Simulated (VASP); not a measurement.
# IrPt (R-3m) in VASP: single point with PBEsol

Aim: the single point of IrPt with PBEsol.

Everything below comes from runs of VASP 6.6.1. Logs are shortened: lines on timing, memory, paths and dates and some standing lists are left out, and cuts for length are marked.

## Step 1: The cell of the first run

Symmetry: R-3m, No. 166, trigonal system. The conventional cell has a = 2.785 Å, b = 2.785 Å, c = 13.499 Å, α = 90.00°, β = 90.00°, γ = 120.00°. Within 3.6 Å of Ir (site symmetry -3m) lie 6 Pt at 2.77 Å and 6 Ir at 2.78 Å. Within 3.6 Å of Pt (site symmetry -3m) lie 6 Ir at 2.77 Å and 6 Pt at 2.78 Å.

## Step 2: Single point, PBEsol

INCAR reads:

```
SYSTEM = IrPt
PREC = Accurate
ENCUT = 520
EDIFF = 1E-7
ISMEAR = 0
SIGMA = 0.05
LREAL = .False.
LASPH = .True.
NELM = 60
ALGO = Normal
ISIF = 2
LWAVE = .False.
LCHARG = .False.
GGA = PS
NBANDS = 16
```

KPOINTS reads:

```
Automatic mesh
0
Gamma
  18 18 18
  0 0 0
```

POSCAR reads:

```
IrPt
1.0
    1.3924249000      0.8039168900      4.4996969200
   -1.3924249000      0.8039168900      4.4996969200
    0.0000000000     -1.6078337800      4.4996969200
Ir Pt
1 1
Direct
    0.0000000000      0.0000000000      0.0000000000
    0.5000000000      0.5000000000      0.5000000000
```

Potentials or basis: VASP PAW PBE potentials, release 64 (Ir, Pt).

Started as:

```
> cat potpaw_PBE.64/Ir/POTCAR potpaw_PBE.64/Pt/POTCAR > POTCAR
> mpirun -np 1 vasp_std > vasp.out
```

OUTCAR:

```text
SYSTEM = IrPt
   PREC = Accurate
   ENCUT = 520
   EDIFF = 1E-7
   ISMEAR = 0
   LREAL = .False.
   LASPH = .True.
   NELM = 60
   ISIF = 2
   GGA = PS

 ion  position               nearest neighbor table
   1  0.000  0.000  0.000-   2 2.77   2 2.77   2 2.77   2 2.77   2 2.77   2 2.77
   2  0.500  0.500  0.500-   1 2.77   1 2.77   1 2.77   1 2.77   1 2.77   1 2.77

  LATTYP: Found a trigonal (rhomboedric) cell.
 ALAT       =     4.7783262593
 COS(alpha) =     0.8301670483

  Lattice vectors:

 A1 = (   1.3924249000,   0.8039168900,   4.4996969200)
 A2 = (  -1.3924249000,   0.8039168900,   4.4996969200)
 A3 = (   0.0000000000,  -1.6078337800,   4.4996969200)

Analysis of symmetry for initial positions (statically):
=====================================================================
 Subroutine PRICEL returns:
 Original cell was already a primitive cell.

 Routine SETGRP: Setting up the symmetry group for a
 trigonal (rhombohedral) supercell.

 Subroutine GETGRP returns: Found 12 space group operations
 (whereof 12 operations were pure point group operations)
 out of a pool of 12 trial point group operations.

The static configuration has the point symmetry D_3d.

Analysis of symmetry for dynamics (positions and initial velocities):
=====================================================================
 Subroutine PRICEL returns:
 Original cell was already a primitive cell.

 Routine SETGRP: Setting up the symmetry group for a
 trigonal (rhombohedral) supercell.

 Subroutine GETGRP returns: Found 12 space group operations
 (whereof 12 operations were pure point group operations)
 out of a pool of 12 trial point group operations.

The dynamic configuration has the point symmetry D_3d.

 Subroutine INISYM returns: Found 12 space group operations
 (whereof 12 operations are pure point group operations),
 and found     1 'primitive' translations

----------------------------------------------------------------------------------------

                                     Primitive cell

  volume of cell :      30.2216

  direct lattice vectors                    reciprocal lattice vectors
     1.392424900  0.803916890  4.499696920     0.359085793  0.207318280  0.074079063
    -1.392424900  0.803916890  4.499696920    -0.359085793  0.207318280  0.074079063
     0.000000000 -1.607833780  4.499696920     0.000000000 -0.414636559  0.074079063

  length of vectors
     4.778326259  4.778326259  4.778326259     0.421202070  0.421202070  0.421202070

  position of ions in fractional coordinates (direct lattice)
     0.000000000  0.000000000  0.000000000
     0.500000000  0.500000000  0.500000000

  ion indices of the primitive-cell ions
   primitive index   ion index
                 1           1
                 2           2

----------------------------------------------------------------------------------------

 KPOINTS: Automatic mesh

Automatic generation of k-mesh.
 Grid dimensions read from file:
 generate k-points for:   18   18   18

 Generating k-lattice:

  Cartesian coordinates                     Fractional coordinates (reciprocal lattice)
     0.019949211  0.011517682  0.004115504     0.055555556  0.000000000  0.000000000
    -0.019949211  0.011517682  0.004115504     0.000000000  0.055555556  0.000000000
     0.000000000 -0.023035364  0.004115504     0.000000000  0.000000000  0.055555556

  Length of vectors
     0.023400115  0.023400115  0.023400115

  Shift w.r.t. Gamma in fractional coordinates (k-lattice)
     0.000000000  0.000000000  0.000000000

 Subroutine IBZKPT returns following result:
 ===========================================

 Found    580 irreducible k-points:

 Following reciprocal coordinates:
            Coordinates               Weight
  0.000000  0.000000  0.000000      1.000000
  0.055556  0.000000  0.000000      6.000000
  0.111111  0.000000  0.000000      6.000000
  0.166667  0.000000  0.000000      6.000000
  0.222222  0.000000  0.000000      6.000000
  0.277778 -0.000000  0.000000      6.000000
[... 16 lines left out ...]
 -0.277778  0.055556  0.000000     12.000000
 -0.222222  0.055556  0.000000     12.000000
 [... further k-points ...]
   k-points           NKPTS =    580   k-points in BZ     NKDIM =    580   number of bands    NBANDS=     16
   number of dos      NEDOS =    301   number of ions     NIONS =      2
   total plane-waves  NPLWV =  46656
   dimension x,y,z NGX =    36 NGY =   36 NGZ =   36
   dimension x,y,z NGXF=    72 NGYF=   72 NGZF=   72
   ions per type =               1   1
   NGX,Y,Z   is equivalent  to a cutoff of  12.53, 12.53, 12.53 a.u.
   NGXF,Y,Z  is equivalent  to a cutoff of  25.05, 25.05, 25.05 a.u.
 SYSTEM =  IrPt
   PREC   = accura    normal or accurate (medium, high low for compatibility)
   ISTART =      0    job   : 0-new  1-cont  2-samecut
   ICHARG =      2    charge: 1-file 2-atom 10-const
   ISPIN  =      1    spin polarized calculation?
   LNONCOLLINEAR =      F non collinear calculations
   LSORBIT =      F    spin-orbit coupling
   LASPH  =      T    aspherical Exc in radial PAW
   ENCUT  =  520.0 eV  38.22 Ry    6.18 a.u.   8.88  8.88  8.88*2*pi/ulx,y,z
   NELM   =     60;   NELMIN=  2; NELMDL= -5     # of ELM steps
   EDIFF  = 0.1E-06   stopping-criterion for ELM
   LREAL  =      F    real-space projection
   EDIFFG = 0.1E-05   stopping-criterion for IOM
   NSW    =      0    number of steps for IOM
   IBRION =     -1    ionic relax: 0-MD 1-quasi-New 2-CG
   NFREE  =      0    steps in history (QN), initial steepest desc. (CG)
   ISIF   =      2    stress and relaxation
   ISYM   =      2    0-nonsym 1-usesym 2-fastsym
   POTIM  = 0.5000    time-step for ionic-motion
   TEBEG  =    0.0;   TEEND  =   0.0 temperature during run
   PSTRESS=    0.0 pullay stress
   NELECT =      19.0000    total number of electrons
   NUPDOWN=      -1.0000    fix difference up-down
   EMIN   =  10.00;   EMAX   =-10.00  energy-range for DOS
   EFERMI =   0.00;   METHOD = LEGACY
   ISMEAR =     0;   SIGMA  =   0.05  broadening in eV -4-tet -1-fermi 0-gaus
   EFERMI_NEDOS =   21; number of points for ismear=-14 and -15
   IALGO  =     38    algorithm
   IMIX   =      4    mixing-type and parameters
     AMIX     =   0.40;   BMIX     =  1.00
     AMIX_MAG =   1.60;   BMIX_MAG =  1.00
  volume/ion in A,a.u.               =      15.11       101.97
  Fermi-wavevector in a.u.,A,eV,Ry     =   1.402448  2.650243 26.760774  1.966861
  Thomas-Fermi vector in A             =   2.525209
   LORBIT       =      0    0 simple, 1 ext, 2 COOP (PROOUT), +10 PAW based schemes
   GGA     = PS    functional components
   LHFCALC =     F    Hartree Fock is set to
   AEXX    =    0.0000 exact exchange contribution
   IVDW    =     0    specifies the selected vdW correction
   LEPSILON=     F    determine dielectric tensor
   LRPA    =     F    only Hartree local field effects (RPA)
 non-spin polarized calculation
 Gauss-broadening in eV      SIGMA  =   0.05
  energy-cutoff  :      520.00
  volume of cell :       30.22
 maximum number of plane-waves:       828
   NGX = 17   NGY = 17   NGZ = 17

 number of electron      19.0000001 magnetization

 Free energy of the ion-electron system (eV)
  ---------------------------------------------------
  ext. energy  EPLUGINS =         0.00000000
  ---------------------------------------------------
  free energy    TOTEN  =       -16.57841157 eV

  energy without entropy =      -16.57492882  energy(sigma->0) =      -16.57667019

 E-fermi :  10.1335     XC(G=0): -13.6680

 val. band max:       10.1309414108   @ k =  -0.3333  -0.4444   0.0556
 cond. band min:      10.1340095778   @ k =  -0.4444   0.3889   0.1111
 fundamental gap:      0.0030681670
 Fermi energy:        10.1335371131

 k-point     1 :       0.0000    0.0000    0.0000
  band No.  band energies     occupation
      1      -0.2873      2.00000
      2       2.7094      2.00000
      3       6.1620      2.00000
      4       6.1620      2.00000
      5       6.5084      2.00000
      6       6.5156      2.00000
[... 8 lines left out ...]
     15      24.6203      0.00000
     16      28.9524      0.00000

 k-point     2 :       0.0556    0.0000    0.0000
  band No.  band energies     occupation
      1      -0.1724      2.00000
      2       2.8104      2.00000
      3       6.0947      2.00000
      4       6.2336      2.00000
      5       6.4302      2.00000
      6       6.5577      2.00000
[... 8 lines left out ...]
     15      24.8064      0.00000
     16      28.5725      0.00000

 k-point     3 :       0.1111    0.0000    0.0000
  band No.  band energies     occupation
      1       0.1650      2.00000
      2       3.1007      2.00000
      3       5.9057      2.00000
      4       6.1989      2.00000
      5       6.4349      2.00000
      6       6.7012      2.00000
[... 8 lines left out ...]
     15      25.3348      0.00000
     16      27.6131      0.00000

 k-point     4 :       0.1667    0.0000    0.0000
  band No.  band energies     occupation
      1       0.7014      2.00000
      2       3.5354      2.00000
      3       5.6452      2.00000
      4       5.8819      2.00000
      5       6.7145      2.00000
      6       6.8777      2.00000
[... 8 lines left out ...]
     15      26.1052      0.00000
     16      26.8075      0.00000
[... 324 lines left out ...]
 k-point    22 :      -0.3333    0.0556    0.0000
  band No.  band energies     occupation
      1       3.2012      2.00000
      2       4.1987      2.00000
      3       4.9323      2.00000
      4       5.3563      2.00000
      5       6.2390      2.00000
      6       6.5894      2.00000
[... 8 lines left out ...]
     15      21.9534      0.00000
     16      25.5285      0.00000

 k-point    23 :      -0.2778    0.0556    0.0000
  band No.  band energies     occupation
      1       2.5573      2.00000
      2       4.3031      2.00000
      3       5.0909      2.00000
      4       5.3739      2.00000
      5       6.3002      2.00000
      6       6.6651      2.00000
[... 8 lines left out ...]
     15      23.5902      0.00000
     16      26.0814      0.00000

 k-point    24 :      -0.2222    0.0556    0.0000
  band No.  band energies     occupation
      1       1.8015      2.00000
      2       4.2188      2.00000
      3       5.2305      2.00000
      4       5.4649      2.00000
      5       6.4880      2.00000
      6       6.8524      2.00000
[... 8 lines left out ...]
     15      24.9308      0.00000
     16      26.4716      0.00000

 [... further k-points ...]
[... 5 lines left out ...]
  --------------------------------------------------------------------------------------
  -------------------------------------------------------------------------------------
  Total       -2.2113524     -2.2113524     -2.3056896      0.0000000     -0.0000000      0.0000000
  in kB     -117.2333302   -117.2333300   -122.2345518      0.0000000     -0.0000000      0.0000000
  external PRESSURE =    -118.9004040 kB  Pullay stress =       0.0000000 kB

 VOLUME and BASIS-vectors are now :
 -----------------------------------------------------------------------------
  energy-cutoff  :      520.00
  volume of cell :       30.22
      direct lattice vectors                 reciprocal lattice vectors
     1.392424900  0.803916890  4.499696920     0.359085793  0.207318280  0.074079063
    -1.392424900  0.803916890  4.499696920    -0.359085793  0.207318280  0.074079063
     0.000000000 -1.607833780  4.499696920     0.000000000 -0.414636559  0.074079063

 POSITION                                       TOTAL-FORCE (eV/Angst)
 -----------------------------------------------------------------------------------
      0.00000      0.00000      0.00000         0.000000     -0.000000      0.000000
      0.00000      0.00000      6.74955        -0.000000      0.000000     -0.000000
 -----------------------------------------------------------------------------------
    total drift:                                0.000000     -0.000000      0.000000

  FREE ENERGIE OF THE ION-ELECTRON SYSTEM (eV)
  ---------------------------------------------------
  free  energy   TOTEN  =       -16.5784115654 eV

  energy  without entropy=      -16.5749288152  energy(sigma->0) =      -16.57667019
```

Wall time 7.5 min (1 thread of Intel Xeon Platinum 8259CL at 2.50GHz (Skylake/Cascade Lake), shared host); peak memory 0.47 GiB.

What came out:

- Free energy: -16.5784 eV
- Pressure: -11.9 GPa
- Band gap on the k mesh: zero (an odd number of electrons rules out a gap without spin polarisation)

Stress tensor (GPa, compression positive):
```
-11.72   0.00   0.00
  0.00 -11.72   0.00
  0.00   0.00 -12.22
```

Levels at points of the mesh, in eV from the Fermi level:
```csv
k point,band 7,band 8,band 9,band 10,band 11,band 12
"(0.00, 0.00, 0.00)",-3.62,-1.42,-1.42,-0.55,0.49,0.49
"(0.50, 0.00, 0.00)",-2.54,-1.62,-0.09,1.06,2.84,3.61
"(0.50, 0.50, 0.00)",-0.14,0.25,0.58,0.97,1.17,1.65
"(0.50, 0.50, 0.50)",-2.94,-2.94,-1.81,-1.81,-0.75,-0.75
```

Caveat: the cell stands under tension; the PAW data sets were made with another functional, which shifts forces and pressure a little; spin-orbit coupling is left out, which moves the levels of the heavy elements.
